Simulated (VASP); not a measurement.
# Mg3Si4H2O12 (Talc) with PBEsol: from relaxation to properties, part 3 of 7

Aim: relax Mg3Si4H2O12 (Talc), then compute properties on the relaxed cell. The start is a cell from a database of measured crystal structures.

VASP 6.6.1; PBEsol; plane waves and PAW (Mg, Si, H, O).

So far, gap on the k-mesh (eV): step 2 (full relaxation (PBEsol)) 5.22; step 3 (second relaxation) 5.23.

### Step 4. Density, ELF and potential (PBEsol)

The relaxed cell gets a fresh self-consistent run, on a basis set for its own volume, to fix the density and to check the remaining stress.

File INCAR:

```
SYSTEM = Mg3Si4H2O12
PREC = Accurate
ENCUT = 520
EDIFF = 1E-06
NELM = 100
ISMEAR = 0
SIGMA = 0.05
LREAL = Auto
ALGO = Fast
GGA = PS
NBANDS = 69
LORBIT = 11
LWAVE = .FALSE.
LCHARG = .TRUE.
NCORE = 2
ISIF = 2
LELF = .TRUE.
LVHAR = .TRUE.
```

File POSCAR:

```
Mg3Si4H2O12
1.0
    5.3062335910      0.0013240405     -0.0001091413
    2.6470423934      4.5986763247     -0.0015736300
    1.4318331714      0.0756363837      9.5094615427
Mg Si H O
3 4 2 12
Direct
    0.0000000000      0.0000000000      0.0000000000
    0.3327420992      0.3336679293      0.0000812906
    0.6672579008      0.6663320707      0.9999187094
    0.2588204334      0.9949050573      0.2864523463
    0.7411795666      0.0050949427      0.7135476537
    0.5917058925      0.3284551229      0.2865506526
    0.4082941075      0.6715448771      0.7134493474
    0.9434739278      0.6652340162      0.2123475983
    0.0565260722      0.3347659838      0.7876524017
    0.6360072144      0.3314487828      0.1148851598
    0.3639927856      0.6685512172      0.8851148402
    0.9712554959      0.6652151427      0.1100001432
    0.0287445041      0.3347848573      0.8899998568
    0.3041166327      0.9974337901      0.1148362639
    0.6958833673      0.0025662099      0.8851637361
    0.9101067275      0.1379290169      0.3444879478
    0.0898932725      0.8620709831      0.6555120522
    0.3873804087      0.1831632470      0.3453335116
    0.6126195913      0.8168367530      0.6546664884
    0.4327805601      0.6607877724      0.3450296409
    0.5672194399      0.3392122276      0.6549703591
```

File KPOINTS:

```
Automatic mesh
0
Gamma
4 4 2
0 0 0
```

PAW data sets: Mg, Si, H and O (PBE family, release 64).

Run with:

```sh
$ mpirun -np 8 vasp_std
```

Log:

```text
[banner, memory and clock lines left out]
running    8 mpi-ranks, on    1 nodes
 distrk:  each k-point on    8 cores,    1 groups
 distr:  one band on    2 cores,    4 groups

 POSCAR found type information on POSCAR MgSiH O
 POSCAR found :  4 types and      21 ions
 [... a notice as in an earlier step ...]

 LDA part: xc-table for (Slater+PW92), standard interpolation
|                                                                             |
|           W    W    AA    RRRRR   N    N  II  N    N   GGGG   !!!           |
|           W    W   A  A   R    R  NN   N  II  NN   N  G    G  !!!           |
|           W    W  A    A  R    R  N N  N  II  N N  N  G       !!!           |
|           W WW W  AAAAAA  RRRRR   N  N N  II  N  N N  G  GGG   !            |
|           WW  WW  A    A  R   R   N   NN  II  N   NN  G    G                |
|           W    W  A    A  R    R  N    N  II  N    N   GGGG   !!!           |
|                                                                             |
|     The number of bands has been changed from the values supplied in        |
|     The orbitals not found in the WAVECAR file will be initialized with     |
|     random numbers, which is usually adequate. For correlated               |
|     calculations, however, you should redo the groundstate calculation.     |
|     I found NBANDS = 69. Now, NBANDS = 72.                                  |
|                                                                             |

 POSCAR, INCAR and KPOINTS ok, starting setup
 FFT: planning ... GRIDC
 FFT: planning ... GRID_SOFT
 FFT: planning ... GRID
 WAVECAR not read
 entering main loop
       N       E                     dE             d eps       ncg     rms          rms(c)
DAV:   1     0.504441636957E+03    0.50444E+03   -0.49121E+04  2976   0.123E+03
DAV:   2    -0.132417320529E+03   -0.63686E+03   -0.61687E+03  3512   0.285E+02
DAV:   3    -0.169717981165E+03   -0.37301E+02   -0.37068E+02  3640   0.703E+01
DAV:   4    -0.170140394973E+03   -0.42241E+00   -0.42151E+00  3616   0.825E+00
DAV:   5    -0.170146387019E+03   -0.59920E-02   -0.59869E-02  3568   0.961E-01    0.310E+01
RMM:   6    -0.152701322853E+03    0.17445E+02   -0.52155E+01  2940   0.233E+01    0.124E+01
RMM:   7    -0.152731582691E+03   -0.30260E-01   -0.42608E+00  3520   0.631E+00    0.658E+00
RMM:   8    -0.152602796935E+03    0.12879E+00   -0.52879E-01  3620   0.333E+00    0.993E-01
RMM:   9    -0.152598167604E+03    0.46293E-02   -0.10077E-01  3753   0.112E+00    0.439E-01
RMM:  10    -0.152607680171E+03   -0.95126E-02   -0.51244E-02  3625   0.735E-01    0.416E-01
RMM:  11    -0.152604957384E+03    0.27228E-02   -0.98192E-03  3651   0.366E-01    0.358E-02
RMM:  12    -0.152605264344E+03   -0.30696E-03   -0.22164E-03  3706   0.177E-01    0.538E-02
RMM:  13    -0.152605268416E+03   -0.40722E-05   -0.31239E-04  3741   0.583E-02    0.154E-02
RMM:  14    -0.152605277021E+03   -0.86050E-05   -0.98187E-05  3807   0.298E-02    0.537E-03
RMM:  15    -0.152605278852E+03   -0.18314E-05   -0.15159E-05  3587   0.122E-02    0.498E-03
RMM:  16    -0.152605279405E+03   -0.55231E-06   -0.78302E-06  3475   0.864E-03
   1 F= -.15260528E+03 E0= -.15260528E+03  d E =-.953344E-15
```

Wall time 96 s (8 MPI ranks of Intel Xeon Platinum 8259CL at 2.50GHz (Skylake/Cascade Lake), shared host); peak memory 1.4 GiB; 13 min of CPU time.

From OUTCAR (step 4):

```text
  LATTYP: Found a triclinic cell.
 ALAT       =    15.3459117305
 B/A-ratio  =     0.3457750736
 C/A-ratio  =     1.2773710152
 COS(alpha) =     0.0104716076
 COS(beta)  =     0.6105908664
 COS(gamma) =     0.7848425125

The static configuration has the point symmetry S_2 .

 Found     20 irreducible k-points:

   k-points           NKPTS =     20   k-points in BZ     NKDIM =     20   number of bands    NBANDS=     72

   NELECT =      96.0000    total number of electrons

 E-fermi :   1.3369

 k-point     1 :       0.0000    0.0000    0.0000
  band No.  band energies     occupation
    ...
     44       0.6049      2.00000
     45       1.0418      2.00000
     46       1.0500      2.00000
     47       1.0538      2.00000
     48       1.0714      2.00000
     49       6.2967      0.00000
     50       7.7469      0.00000
     51       9.2137      0.00000
     52       9.3182      0.00000
     53       9.9268      0.00000
    ...

 k-point     2 :       0.2500    0.0000    0.0000
  band No.  band energies     occupation
    ...
     44       0.6341      2.00000
     45       0.6754      2.00000
     46       0.7093      2.00000
     47       0.7627      2.00000
     48       1.0131      2.00000
     49       7.1326      0.00000
     50       8.2783      0.00000
     51       9.5278      0.00000
     52       9.6267      0.00000
     53      10.1982      0.00000
    ...

  Total        0.0051597      0.0207980      0.0151762      0.0157685     -0.0083928      0.0013483
  in kB        0.0356305      0.1436204      0.1047996      0.1088892     -0.0579564      0.0093106
  external PRESSURE =       0.0946835 kB  Pullay stress =       0.0000000 kB

 POSITION                                       TOTAL-FORCE (eV/Angst)
 -----------------------------------------------------------------------------------
      0.00000      0.00000      0.00000         0.000000      0.000000     -0.000000
      2.64896      1.53488      0.00021        -0.000532      0.000408     -0.000802
      6.73615      3.14076      9.50757         0.000532     -0.000408      0.000802
      4.41707      4.59726      2.72241        -0.003697      0.002245     -0.005727
      4.96804      0.07838      6.78537         0.003697     -0.002245      0.005727
      4.41946      1.53292      2.72436         0.001214     -0.001566     -0.007105
      4.96565      3.14272      6.78342        -0.001214      0.001566      0.007105
      7.07124      3.07651      2.01816         0.004412      0.000131     -0.003411
      2.31387      1.59913      7.48962        -0.004412     -0.000131      0.003411
      4.41666      1.53376      1.09191        -0.001468     -0.000149     -0.000732
      4.96845      3.14188      8.41587         0.001468      0.000149      0.000732
      7.07206      3.06872      1.04489         0.000195      0.001579      0.004460
      2.31305      1.60692      8.46289        -0.000195     -0.001579     -0.004460
      4.41839      4.59596      1.09043        -0.000111      0.001092     -0.003877
      4.96672      0.07967      8.41735         0.000111     -0.001092      0.003877
      5.68759      0.66155      3.27558        -0.002211      0.000001     -0.003230
      3.69752      4.01409      6.23220         0.002211     -0.000001      0.003230
      3.03483      0.86894      3.28361        -0.001491     -0.000199     -0.000377
      6.35028      3.80670      6.22417         0.001491      0.000199      0.000377
      4.53959      3.06542      3.27996         0.000041     -0.001147     -0.000672
      4.84552      1.61022      6.22782        -0.000041      0.001147      0.000672
 -----------------------------------------------------------------------------------
    total drift:                                0.000000      0.000000     -0.000000

  FREE ENERGIE OF THE ION-ELECTRON SYSTEM (eV)
  ---------------------------------------------------
  free  energy   TOTEN  =      -152.6052794045 eV

  energy  without entropy=     -152.6052794045  energy(sigma->0) =     -152.60527940

 total charge
# of ion       s       p       d       tot
------------------------------------------
    1        0.143   0.175   0.077   0.395
    2        0.143   0.176   0.078   0.396
    3        0.143   0.176   0.078   0.396
    4        0.650   0.989   0.000   1.639
    5        0.650   0.989   0.000   1.639
    6        0.650   0.988   0.000   1.638
    7        0.650   0.988   0.000   1.638
    8        0.610   0.122   0.000   0.733
    9        0.610   0.122   0.000   0.733
   10        1.546   3.616   0.000   5.162
   11        1.546   3.616   0.000   5.162
   12        1.543   3.620   0.000   5.163
   13        1.543   3.620   0.000   5.163
   14        1.546   3.616   0.000   5.162
   15        1.546   3.616   0.000   5.162
   16        1.545   3.658   0.000   5.204
   17        1.545   3.658   0.000   5.204
   18        1.545   3.657   0.000   5.203
   19        1.545   3.657   0.000   5.203
   20        1.546   3.658   0.000   5.203
   21        1.546   3.658   0.000   5.203
--------------------------------------------------
tot         22.793  48.373   0.233  71.399

[... 4 parts as in an earlier step ...]

[... 7 further parts left out ...]
```

This step gave:

| Property | Result |
| --- | --- |
| SCF cycles | 16 |
| bands | 72 |
| Fermi energy | 1.337 eV |
| pressure | 0.009468 GPa |
| gap on the k-mesh | 5.225 eV |
| least direct gap on the k-mesh | 5.225 eV |

Valence electrons inside each PAW sphere by angular momentum. Sphere charges, by row:

| atom | s (e) | p (e) | d (e) | tot (e) |
| --- | --- | --- | --- | --- |
| Mg1 | 0.143 | 0.175 | 0.077 | 0.395 |
| Mg2 | 0.143 | 0.176 | 0.078 | 0.396 |
| Mg3 | 0.143 | 0.176 | 0.078 | 0.396 |
| Si4 | 0.65 | 0.989 | 0 | 1.639 |
| Si5 | 0.65 | 0.989 | 0 | 1.639 |
| Si6 | 0.65 | 0.988 | 0 | 1.638 |
| Si7 | 0.65 | 0.988 | 0 | 1.638 |
| H8 | 0.61 | 0.122 | 0 | 0.733 |
| H9 | 0.61 | 0.122 | 0 | 0.733 |
| O10 | 1.546 | 3.616 | 0 | 5.162 |
| O11 | 1.546 | 3.616 | 0 | 5.162 |
| O12 | 1.543 | 3.62 | 0 | 5.163 |
| O13 | 1.543 | 3.62 | 0 | 5.163 |
| O14 | 1.546 | 3.616 | 0 | 5.162 |
| O15 | 1.546 | 3.616 | 0 | 5.162 |
| O16 | 1.545 | 3.658 | 0 | 5.204 |
| O17 | 1.545 | 3.658 | 0 | 5.204 |
| O18 | 1.545 | 3.657 | 0 | 5.203 |
| O19 | 1.545 | 3.657 | 0 | 5.203 |
| O20 | 1.546 | 3.658 | 0 | 5.203 |
| O21 | 1.546 | 3.658 | 0 | 5.203 |

Valence density in the ac plane at fractional y = 0.328, with atoms of Mg and Si and H and O within 0.2 Å of it. It is the smooth field of the valence electrons, not physical close to the nuclei.

Values in e/Å³, 24 rows by 15 columns, each cell a mean:
```
0.9 0.7 0.3 0.1 0.0 0.0 0.0 0.1 0.1 0.1 0.1 0.1 0.1 0.3 0.7
4.7 3.3 1.1 0.3 0.1 0.0 0.1 0.1 0.1 0.1 0.1 0.1 0.2 0.8 2.6
7.1 5.8 2.0 0.5 0.1 0.1 0.1 0.1 0.1 0.1 0.0 0.1 0.2 0.8 3.5
3.6 3.3 1.3 0.3 0.1 0.1 0.1 0.1 0.1 0.1 0.0 0.0 0.1 0.4 1.5
1.6 1.7 0.7 0.2 0.1 0.0 0.1 0.1 0.1 0.1 0.1 0.0 0.1 0.1 0.5
0.5 0.7 0.3 0.1 0.0 0.1 0.2 0.3 0.4 0.3 0.2 0.1 0.0 0.1 0.2
0.1 0.1 0.1 0.0 0.0 0.1 0.4 1.2 2.0 1.5 0.6 0.2 0.1 0.0 0.0
0.0 0.0 0.0 0.0 0.0 0.1 0.7 3.0 5.9 5.0 1.6 0.4 0.1 0.0 0.0
0.0 0.0 0.0 0.0 0.0 0.1 0.5 2.6 6.0 5.8 2.0 0.4 0.1 0.0 0.0
0.0 0.0 0.0 0.0 0.0 0.0 0.2 0.8 1.9 2.1 0.9 0.3 0.1 0.0 0.0
0.0 0.0 0.0 0.0 0.0 0.0 0.1 0.1 0.3 0.3 0.2 0.1 0.0 0.0 0.0
0.0 0.0 0.0 0.0 0.0 0.0 0.0 0.0 0.1 0.1 0.1 0.0 0.0 0.0 0.0
0.0 0.0 0.0 0.0 0.1 0.1 0.0 0.0 0.0 0.0 0.0 0.0 0.0 0.0 0.0
0.0 0.0 0.1 0.2 0.2 0.2 0.1 0.1 0.1 0.1 0.1 0.1 0.1 0.1 0.0
0.1 0.1 0.2 0.4 0.8 0.7 0.5 0.3 0.2 0.2 0.3 0.3 0.3 0.2 0.1
0.1 0.1 0.2 0.5 1.1 1.3 0.8 0.5 0.2 0.2 0.4 0.6 0.6 0.4 0.2
0.1 0.1 0.1 0.3 0.7 0.9 0.8 0.5 0.1 0.0 0.3 0.5 0.5 0.3 0.2
0.1 0.1 0.1 0.1 0.2 0.3 0.4 0.3 0.2 0.1 0.2 0.3 0.3 0.2 0.1
0.0 0.0 0.1 0.1 0.1 0.1 0.2 0.4 0.6 0.8 0.6 0.3 0.2 0.1 0.1
0.0 0.1 0.1 0.1 0.1 0.1 0.2 0.5 1.5 2.5 1.8 0.7 0.2 0.1 0.0
0.0 0.1 0.1 0.1 0.1 0.1 0.2 0.8 3.1 6.2 5.0 1.7 0.4 0.1 0.0
0.1 0.1 0.1 0.1 0.1 0.1 0.2 0.7 2.6 6.0 5.6 2.1 0.5 0.1 0.1
0.1 0.1 0.1 0.1 0.0 0.0 0.1 0.3 0.8 1.8 1.9 0.9 0.3 0.1 0.1
0.2 0.1 0.1 0.1 0.0 0.0 0.0 0.1 0.2 0.3 0.3 0.2 0.2 0.1 0.2
```
Columns run along a (5.3 Å), rows up along c (9.6 Å). Atoms in or near the plane, at fractional coordinates: Mg at (0.33, 0.00), Si at (0.59, 0.29), H at (0.06, 0.79), O at (0.64, 0.11), O at (0.03, 0.89), O at (0.57, 0.65).

ELF in the ac plane at fractional y = 0.328, with atoms of Mg and Si and H and O within 0.2 Å of it. It is the smooth field of the valence electrons, not physical close to the nuclei.

Ten even steps from '0' (0.00) to '9' (0.96), each cell a mean:
```
776300000000157
788720000000488
468720000000478
777520000000257
997300000000027
997201344421004
463003677763100
000004785686200
000004786687300
000002688886200
000000256763100
000000001110000
001332000000000
003665310013431
014787531135663
114788741146764
103678741036664
001345421113332
000011136763100
000000268886300
000000478568510
000000488668620
000000268888510
210000013553111
```
Columns run along a (5.3 Å), rows up along c (9.6 Å). Atoms in or near the plane, at fractional coordinates: Mg at (0.33, 0.00), Si at (0.59, 0.29), H at (0.06, 0.79), O at (0.64, 0.11), O at (0.03, 0.89), O at (0.57, 0.65).

Electrostatic potential energy in the ac plane at fractional y = 0.328, with atoms of Mg and Si and H and O within 0.2 Å of it. With pseudopotentials it is smooth inside the atoms' cores, unlike the true potential.

Ten even steps from '_' (-51 eV) to '@' (8 eV), each cell a mean:
```
%%%%%%**++++++##%%@@@@@@@@@@%%
..--##%%##****%%@@@@@@@@@@%%==
____**@@%%%%%%@@@@@@@@@@@@%%::
::::##@@@@@@@@@@@@@@@@@@@@@@**
++++%%@@@@@@@@@@@@@@@@@@@@@@%%
****%%@@@@@@@@@@@@@@@@@@@@@@%%
%%%%@@@@@@@@@@##++**@@@@@@@@@@
@@@@@@@@@@@@%%--____**@@@@@@@@
@@@@@@@@@@@@@@==____++@@@@@@@@
@@@@@@@@@@@@@@%%**++%%@@@@@@@@
@@@@@@@@@@@@@@@@@@@@@@@@@@@@@@
@@@@@@@@@@@@@@@@@@@@@@@@@@@@@@
@@@@@@@@@@@@@@@@@@@@@@@@@@@@@@
@@@@@@@@@@@@@@@@@@@@@@@@@@@@@@
@@@@@@@@@@%%%%######%%@@@@@@@@
@@@@@@@@%%####==....++%%%%@@@@
@@@@@@@@%%%%**..______**%%@@@@
@@@@@@@@@@@@##--______++%%@@@@
@@@@@@@@@@@@%%##==::==##%%@@@@
@@@@@@@@@@@@@@%%**==**%%@@@@@@
@@@@@@@@@@@@@@%%--____**@@@@@@
@@@@@@%%####%%%%==____++@@@@@@
@@@@%%**++++**%%%%****%%@@@@@@
@@@@%%**++==++##%%@@@@@@@@@@@@
```
Columns run along a (5.3 Å; values clipped at the 3rd and 97th percentile), rows up along c (9.6 Å). Atoms in or near the plane, at fractional coordinates: Mg at (0.33, 0.00), Si at (0.59, 0.29), H at (0.06, 0.79), O at (0.64, 0.11), O at (0.03, 0.89), O at (0.57, 0.65).

In this run the pressure is 0.01 GPa, small enough to go on; single stress components reach 0.01 GPa.

[end of part 3 of 7]

[Lines on the potential files, build, host, timing and source positions are cut from VASP's logs without a mark.]

[Logs are printed without paths, hosts, clocks, repeated set-up lines and the standing remarks that a program may print on its own settings, such as how far it seeks lower states.]

[Hosts, paths, dates, database ids (printed as entryN), source tags and the programs' standing remarks are cut or masked in the printed files.]

[A measured line is paired with the nearest computed mode of its activity, which favours agreement.]

[In band tables of VASP the shares of atoms and orbitals are scaled to a sum of 1 inside the atoms' spheres.]
